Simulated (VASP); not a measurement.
Wanted: the native input for a VASP 6.6.1 run.

| Property | Result |
| --- | --- |
| Task | single point |
| Functional | PBE |
| Potentials or basis | VASP PAW PBE potentials, release 64 (Ni, I) |
| Cutoff | 520 eV |
| k mesh | 1 × 1 × 7 |
| Occupations | gaussian, width 0.1 eV |
| Spin | collinear spin, twin_end start |
| Starting moments | [1.31, 0.29, 0.29] μB |
| Dipole correction | no |
| Further INCAR settings | ALGO = Normal; EDIFF = 1e-07; NBANDS = 23; ISYM = 0 |

The structure of NiI2 lies in POSCAR:

```
NiI2
1.0
    1.9475002278      1.1243897808      6.5433300000
   -1.9475002278      1.1243897808      6.5433300000
    0.0000000000     -2.2487795616      6.5433300000
Ni I
1 2
Direct
    0.0000000000      0.0000000000      0.0000000000
    0.2500000000      0.2500000000      0.2500000000
    0.7500000000      0.7500000000      0.7500000000
```

The input as run:

INCAR

```
PREC     = Accurate       # precision mode
ENCUT    = 520            # plane-wave cutoff, eV
EDIFF    = 1E-7           # SCF threshold, eV
ISMEAR   = 0              # smearing method
SIGMA    = 0.1            # smearing width, eV
LREAL    = False          # projectors in reciprocal space
LASPH    = True           # aspherical terms in the spheres
NELM     = 150            # most SCF steps
ALGO     = Normal         # electronic algorithm
ISIF     = 2              # what is computed and relaxed
LWAVE    = False          # write WAVECAR
LCHARG   = False          # write CHGCAR
ISPIN    = 2              # spin polarisation
MAGMOM   = 1.31 0.29 0.29 # initial moments
LORBIT   = 11             # projections on sites
LMAXMIX  = 4              # l up to which the mixer works
GGA      = PE             # functional
NBANDS   = 23             # bands
ISYM     = 0
```

KPOINTS

```
regular mesh
0
Gamma
  1 1 7
```

Potentials or basis: VASP PAW PBE potentials, release 64 (Ni, I).

Launch:

```console
$ cat potpaw_PBE.64/Ni/POTCAR potpaw_PBE.64/I/POTCAR > POTCAR
$ mpirun -np 1 vasp_std > vasp.out
```

Results of the run:

* Pressure: 8.5 GPa
* Largest force: 0.687 eV/Å
* Band gap on the k mesh: 0.54 eV, indirect (least direct gap 0.86 eV)
* Net moment: 2.00 μB per cell
* Site moments: Ni +1.17; I +0.29 μB
* Valence electrons inside the program's atomic spheres: Ni 8.88; I 4.35

Caveat: the k mesh is coarse (spacing up to 1.89 Å⁻¹), so the values aren't converged; spin-orbit coupling is left out, which moves the levels of the heavy elements; an odd mesh through Γ misses points on the zone boundary, where band edges often lie.

Run time: 59 s on 1 thread of AMD EPYC 9R45 (Zen 5), on a shared host, peak memory 0.42 GiB.
